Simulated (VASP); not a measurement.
# Na2BrCl (R-3m) in VASP: notebook

Aim: see how the results for Na2BrCl move with the level of theory and the settings. Levels: BLYP, PBEsol, LDA. Tasks: single point.

Program: VASP 6.6.1. These are calculated values, not measurements. Logs are shortened: lines on timing, memory, paths and dates and some standing lists are left out, and cuts for length are marked.

### Step 1. The cell of the first run

It takes space group R-3m (No. 166, trigonal). Conventional cell: a = 4.072 Å, b = 4.072 Å, c = 19.974 Å, α = 90.00°, β = 90.00°, γ = 120.00°. Na (site symmetry 3m) has 3 Cl at 2.83 Å and 3 Br at 2.93 Å within 3.7 Å. Br (site symmetry -3m) has 6 Na at 2.93 Å within 3.9 Å. Cl (site symmetry -3m) has 6 Na at 2.83 Å within 3.7 Å.

### Step 2. Single point, BLYP

The input, INCAR:

```
PREC     = Accurate       # precision mode
ENCUT    = 500            # plane-wave cutoff, eV
EDIFF    = 1E-6           # SCF threshold, eV
ISMEAR   = 0              # smearing method
SIGMA    = 0.01           # smearing width, eV
LREAL    = False          # projectors in reciprocal space
LASPH    = True           # aspherical terms in the spheres
NELM     = 120            # most SCF steps
ALGO     = Normal         # electronic algorithm
ISIF     = 2              # what is computed and relaxed
LWAVE    = False          # write WAVECAR
LCHARG   = True           # write CHGCAR
GGA      = B5             # functional
ALDAX    = 1.0          
AGGAX    = 1.0          
AGGAC    = 1.0          
ALDAC    = 0.0          
LELF     = True           # ELF
LVHAR    = True         
NBANDS   = 22             # bands
GGA_COMPAT= False
```

The input, KPOINTS:

```
Automatic mesh
0
Gamma
  4 4 4
```

The input, POSCAR:

```
Na2BrCl
1.0
    2.0360244550      1.1754992672      6.6581171633
   -2.0360244550      1.1754992672      6.6581171633
    0.0000000000     -2.3509985343      6.6581171633
Na Br Cl
2 1 1
Direct
    0.2541929500      0.2541929500      0.2541929500
    0.7458070500      0.7458070500      0.7458070500
    0.5000000000      0.5000000000      0.5000000000
    0.0000000000      0.0000000000      0.0000000000
```

Potentials or basis: VASP PAW PBE potentials, release 64 (Na_pv, Br, Cl).

Started as:

```console
> cat potpaw_PBE.64/Na_pv/POTCAR potpaw_PBE.64/Br/POTCAR potpaw_PBE.64/Cl/POTCAR > POTCAR
> mpirun -np 1 vasp_std > vasp.out
```

OUTCAR:

```text
PREC = Accurate
   ENCUT = 500
   EDIFF = 1E-6
   ISMEAR = 0
   LREAL = False
   LASPH = True
   NELM = 120
   ISIF = 2
   GGA = B5

 ion  position               nearest neighbor table
   1  0.254  0.254  0.254-
   2  0.746  0.746  0.746-
   3  0.500  0.500  0.500-
   4  0.000  0.000  0.000-

  LATTYP: Found a trigonal (rhomboedric) cell.
 ALAT       =     7.0609998066
 COS(alpha) =     0.8337109790

  Lattice vectors:

 A1 = (   2.0360244550,   1.1754992672,   6.6581171633)
 A2 = (  -2.0360244550,   1.1754992672,   6.6581171633)
 A3 = (   0.0000000000,  -2.3509985343,   6.6581171633)

Analysis of symmetry for initial positions (statically):
=====================================================================
 Subroutine PRICEL returns:
 Original cell was already a primitive cell.

 Routine SETGRP: Setting up the symmetry group for a
 trigonal (rhombohedral) supercell.

 Subroutine GETGRP returns: Found 12 space group operations
 (whereof 12 operations were pure point group operations)
 out of a pool of 12 trial point group operations.

The static configuration has the point symmetry D_3d.

Analysis of symmetry for dynamics (positions and initial velocities):
=====================================================================
 Subroutine PRICEL returns:
 Original cell was already a primitive cell.

 Routine SETGRP: Setting up the symmetry group for a
 trigonal (rhombohedral) supercell.

 Subroutine GETGRP returns: Found 12 space group operations
 (whereof 12 operations were pure point group operations)
 out of a pool of 12 trial point group operations.

The dynamic configuration has the point symmetry D_3d.

 Subroutine INISYM returns: Found 12 space group operations
 (whereof 12 operations are pure point group operations),
 and found     1 'primitive' translations

----------------------------------------------------------------------------------------

                                     Primitive cell

  volume of cell :      95.6110

  direct lattice vectors                    reciprocal lattice vectors
     2.036024455  1.175499267  6.658117163     0.245576618  0.141783727  0.050064204
    -2.036024455  1.175499267  6.658117163    -0.245576618  0.141783727  0.050064204
     0.000000000 -2.350998534  6.658117163     0.000000000 -0.283567453  0.050064204

  length of vectors
     7.060999807  7.060999807  7.060999807     0.287952991  0.287952991  0.287952991

  position of ions in fractional coordinates (direct lattice)
     0.254192950  0.254192950  0.254192950
     0.745807050  0.745807050  0.745807050
     0.500000000  0.500000000  0.500000000
     0.000000000  0.000000000  0.000000000

  ion indices of the primitive-cell ions
   primitive index   ion index
                 1           1
                 2           2
                 3           3
                 4           4

----------------------------------------------------------------------------------------

 KPOINTS: Automatic mesh

Automatic generation of k-mesh.
 Grid dimensions read from file:
 generate k-points for:    4    4    4

 Generating k-lattice:

  Cartesian coordinates                     Fractional coordinates (reciprocal lattice)
     0.061394155  0.035445932  0.012516051     0.250000000  0.000000000  0.000000000
    -0.061394155  0.035445932  0.012516051     0.000000000  0.250000000  0.000000000
     0.000000000 -0.070891863  0.012516051     0.000000000  0.000000000  0.250000000

  Length of vectors
     0.071988248  0.071988248  0.071988248

  Shift w.r.t. Gamma in fractional coordinates (k-lattice)
     0.000000000  0.000000000  0.000000000

 Subroutine IBZKPT returns following result:
 ===========================================

 Found     13 irreducible k-points:

 Following reciprocal coordinates:
            Coordinates               Weight
  0.000000  0.000000  0.000000      1.000000
  0.250000  0.000000  0.000000      6.000000
  0.500000  0.000000  0.000000      3.000000
  0.250000  0.250000  0.000000      6.000000
  0.500000  0.250000  0.000000     12.000000
 -0.250000  0.250000  0.000000      6.000000
  0.500000  0.500000  0.000000      3.000000
  0.250000  0.250000  0.250000      2.000000
  0.500000  0.250000  0.250000      6.000000
 -0.250000  0.250000  0.250000      6.000000
  0.500000  0.500000  0.250000      6.000000
 -0.250000  0.500000  0.250000      6.000000
  0.500000  0.500000  0.500000      1.000000
   k-points           NKPTS =     13   k-points in BZ     NKDIM =     13   number of bands    NBANDS=     22
   number of dos      NEDOS =    301   number of ions     NIONS =      4
   total plane-waves  NPLWV = 157464
   dimension x,y,z NGX =    54 NGY =   54 NGZ =   54
   dimension x,y,z NGXF=   108 NGYF=  108 NGZF=  108
   ions per type =               2   1   1
   NGX,Y,Z   is equivalent  to a cutoff of  12.71, 12.71, 12.71 a.u.
   NGXF,Y,Z  is equivalent  to a cutoff of  25.43, 25.43, 25.43 a.u.
 SYSTEM =  unknown system
   PREC   = accura    normal or accurate (medium, high low for compatibility)
   ISTART =      0    job   : 0-new  1-cont  2-samecut
   ICHARG =      2    charge: 1-file 2-atom 10-const
   ISPIN  =      1    spin polarized calculation?
   LNONCOLLINEAR =      F non collinear calculations
   LSORBIT =      F    spin-orbit coupling
   LASPH  =      T    aspherical Exc in radial PAW
   ENCUT  =  500.0 eV  36.75 Ry    6.06 a.u.  12.87 12.87 12.87*2*pi/ulx,y,z
   NELM   =    120;   NELMIN=  2; NELMDL= -5     # of ELM steps
   EDIFF  = 0.1E-05   stopping-criterion for ELM
   LREAL  =      F    real-space projection
   EDIFFG = 0.1E-04   stopping-criterion for IOM
   NSW    =      0    number of steps for IOM
   IBRION =     -1    ionic relax: 0-MD 1-quasi-New 2-CG
   NFREE  =      0    steps in history (QN), initial steepest desc. (CG)
   ISIF   =      2    stress and relaxation
   ISYM   =      2    0-nonsym 1-usesym 2-fastsym
   POTIM  = 0.5000    time-step for ionic-motion
   TEBEG  =    0.0;   TEEND  =   0.0 temperature during run
   PSTRESS=    0.0 pullay stress
   NELECT =      28.0000    total number of electrons
   NUPDOWN=      -1.0000    fix difference up-down
   EMIN   =  10.00;   EMAX   =-10.00  energy-range for DOS
   EFERMI =   0.00;   METHOD = LEGACY
   ISMEAR =     0;   SIGMA  =   0.01  broadening in eV -4-tet -1-fermi 0-gaus
   EFERMI_NEDOS =   21; number of points for ismear=-14 and -15
   IALGO  =     38    algorithm
   IMIX   =      4    mixing-type and parameters
     AMIX     =   0.40;   BMIX     =  1.00
     AMIX_MAG =   1.60;   BMIX_MAG =  1.00
  volume/ion in A,a.u.               =      23.90       161.30
  Fermi-wavevector in a.u.,A,eV,Ry     =   1.087155  2.054425 16.080809  1.181906
  Thomas-Fermi vector in A             =   2.223308
   LORBIT       =      0    0 simple, 1 ext, 2 COOP (PROOUT), +10 PAW based schemes
   GGA     = B5    functional components
   LHFCALC =     F    Hartree Fock is set to
   AEXX    =    0.0000 exact exchange contribution
   IVDW    =     0    specifies the selected vdW correction
   LEPSILON=     F    determine dielectric tensor
   LRPA    =     F    only Hartree local field effects (RPA)
 non-spin polarized calculation
 Gauss-broadening in eV      SIGMA  =   0.01
  energy-cutoff  :      500.00
  volume of cell :       95.61
 maximum number of plane-waves:      2454
 NGX is ok and might be reduce to    54
   NGX = 25   NGY = 25   NGZ = 25

 number of electron      28.0000000 magnetization

 Free energy of the ion-electron system (eV)
  ---------------------------------------------------
  ext. energy  EPLUGINS =         0.00000000
  ---------------------------------------------------
  free energy    TOTEN  =       -11.98955202 eV

  energy without entropy =      -11.98955202  energy(sigma->0) =      -11.98955202

 E-fermi :   0.1085     XC(G=0):  -7.8160

 val. band max:        0.0616693571   @ k =   0.0000   0.0000   0.0000
 cond. band min:       4.4278845812   @ k =   0.0000   0.0000   0.0000
 fundamental gap:      4.3662152241
 Fermi energy:         0.1085256860

 k-point     1 :       0.0000    0.0000    0.0000
  band No.  band energies     occupation
      1     -21.7920      2.00000
      2     -21.7701      2.00000
      3     -21.7701      2.00000
      4     -21.7689      2.00000
      5     -21.7683      2.00000
      6     -21.7683      2.00000
[... 14 lines left out ...]
     21      10.2314      0.00000
     22      10.2314      0.00000

 k-point     2 :       0.2500    0.0000    0.0000
  band No.  band energies     occupation
      1     -21.7864      2.00000
      2     -21.7773      2.00000
      3     -21.7765      2.00000
      4     -21.7717      2.00000
      5     -21.7702      2.00000
      6     -21.7699      2.00000
[... 14 lines left out ...]
     21      10.7886      0.00000
     22      11.0423      0.00000

 k-point     3 :       0.5000    0.0000    0.0000
  band No.  band energies     occupation
      1     -21.7865      2.00000
      2     -21.7838      2.00000
      3     -21.7766      2.00000
      4     -21.7744      2.00000
      5     -21.7733      2.00000
      6     -21.7715      2.00000
[... 14 lines left out ...]
     21      11.1193      0.00000
     22      11.4150      0.00000
[... 201 lines left out ...]
 k-point    12 :      -0.2500    0.5000    0.2500
  band No.  band energies     occupation
      1     -21.7858      2.00000
      2     -21.7847      2.00000
      3     -21.7765      2.00000
      4     -21.7740      2.00000
      5     -21.7728      2.00000
      6     -21.7724      2.00000
[... 14 lines left out ...]
     21      11.1884      0.00000
     22      11.3605      0.00000

 k-point    13 :       0.5000    0.5000    0.5000
  band No.  band energies     occupation
      1     -21.7833      2.00000
      2     -21.7778      2.00000
      3     -21.7697      2.00000
      4     -21.7697      2.00000
      5     -21.7687      2.00000
      6     -21.7687      2.00000
[... 14 lines left out ...]
     21      10.4565      0.00000
     22      10.4565      0.00000

------------------------ aborting loop because EDIFF is reached ----------------------------------------

  FORCE on cell =-STRESS in cart. coord.  units (eV):
  Direction    XX          YY          ZZ          XY          YZ          ZX
  --------------------------------------------------------------------------------------
  -------------------------------------------------------------------------------------
  Total        1.3485657      1.3485657      1.3078914     -0.0000000      0.0000000      0.0000000
  in kB       22.5982424     22.5982424     21.9166528     -0.0000000      0.0000000      0.0000000
  external PRESSURE =      22.3710459 kB  Pullay stress =       0.0000000 kB

 VOLUME and BASIS-vectors are now :
 -----------------------------------------------------------------------------
  energy-cutoff  :      500.00
  volume of cell :       95.61
      direct lattice vectors                 reciprocal lattice vectors
     2.036024455  1.175499267  6.658117163     0.245576618  0.141783727  0.050064204
    -2.036024455  1.175499267  6.658117163    -0.245576618  0.141783727  0.050064204
     0.000000000 -2.350998534  6.658117163     0.000000000 -0.283567453  0.050064204

 POSITION                                       TOTAL-FORCE (eV/Angst)
 -----------------------------------------------------------------------------------
      0.00000      0.00000      5.07734        -0.000000      0.000000      0.016036
      0.00000      0.00000     14.89701        -0.000000     -0.000000     -0.016036
      0.00000      0.00000      9.98718         0.000000      0.000000     -0.000000
      0.00000      0.00000      0.00000        -0.000000      0.000000      0.000000
 -----------------------------------------------------------------------------------
    total drift:                               -0.000000     -0.000000      0.000000

  FREE ENERGIE OF THE ION-ELECTRON SYSTEM (eV)
  ---------------------------------------------------
  free  energy   TOTEN  =       -11.9895520209 eV

  energy  without entropy=      -11.9895520209  energy(sigma->0) =      -11.98955202
```

Run time: 74 s. Hardware: 1 thread of Intel Xeon Platinum 8488C (Sapphire Rapids), shared host; peak memory 0.37 GiB.

Results:

```yaml
Free_energy: -11.9896 eV
Pressure: 2.2 GPa
Largest_force: 0.016 eV/Å
Band_gap_on_the_k_mesh: 4.37 eV
```

Forces on the atoms (eV/Å):
```
Na   0.000  0.000  0.016
Na   0.000  0.000 -0.016
Br   0.000  0.000  0.000
Cl   0.000  0.000  0.000
```

Caveat: the k points lie up to 0.45 Å⁻¹ apart; the PAW data sets were made with another functional, which shifts forces and pressure a little.

### Step 3. Single point, PBEsol

INCAR, as its differences from that of step 2:

```diff
@@ -11,10 +11,4 @@
 LWAVE    = False          # write WAVECAR
-LCHARG   = True           # write CHGCAR
-GGA      = B5             # functional
-ALDAX    = 1.0          
-AGGAX    = 1.0          
-AGGAC    = 1.0          
-ALDAC    = 0.0          
-LELF     = True           # ELF
-LVHAR    = True         
+LCHARG   = False          # write CHGCAR
+GGA      = PS             # functional
 NBANDS   = 22             # bands
```

The input, KPOINTS:

```
regular mesh
0
Gamma
  4 4 4
```

POSCAR is that of step 2.

Potentials or basis: VASP PAW PBE potentials, release 64 (Na_pv, Br, Cl).

Started as:

```console
> cat potpaw_PBE.64/Na_pv/POTCAR potpaw_PBE.64/Br/POTCAR potpaw_PBE.64/Cl/POTCAR > POTCAR
> mpirun -np 1 vasp_std > vasp.out
```

It took 47 s on 1 thread of Intel Xeon Platinum 8488C (Sapphire Rapids), shared host; peak memory 0.38 GiB.

The run converged. Its results:

```yaml
Free_energy: -13.3481 eV
Pressure: 0.1 GPa
Largest_force: 0.008 eV/Å
Band_gap_on_the_k_mesh: 4.17 eV
```

Forces in eV/Å, atoms in the order of the input:
```
Na   0.000  0.000  0.008
Na   0.000  0.000 -0.008
Br   0.000  0.000  0.000
Cl   0.000  0.000  0.000
```

Levels at points of the mesh, in eV from the valence-band top:
| k point | band 12 | band 13 | band 14 | band 15 | band 16 | band 17 |
| --- | --- | --- | --- | --- | --- | --- |
| (0.00, 0.00, 0.00) | -0.34 | 0.00 | 0.00 | 4.17 | 6.23 | 9.84 |
| (0.50, 0.00, 0.00) | -1.20 | -0.96 | -0.44 | 7.04 | 7.22 | 7.98 |
| (0.50, 0.50, 0.00) | -1.06 | -0.55 | -0.39 | 6.19 | 6.44 | 6.99 |
| (0.50, 0.50, 0.50) | -0.92 | -0.03 | -0.03 | 5.67 | 5.72 | 8.73 |

Caveat: the k points lie up to 0.45 Å⁻¹ apart; the PAW data sets were made with another functional, which shifts forces and pressure a little.

(Continued in part 2 of 2.)
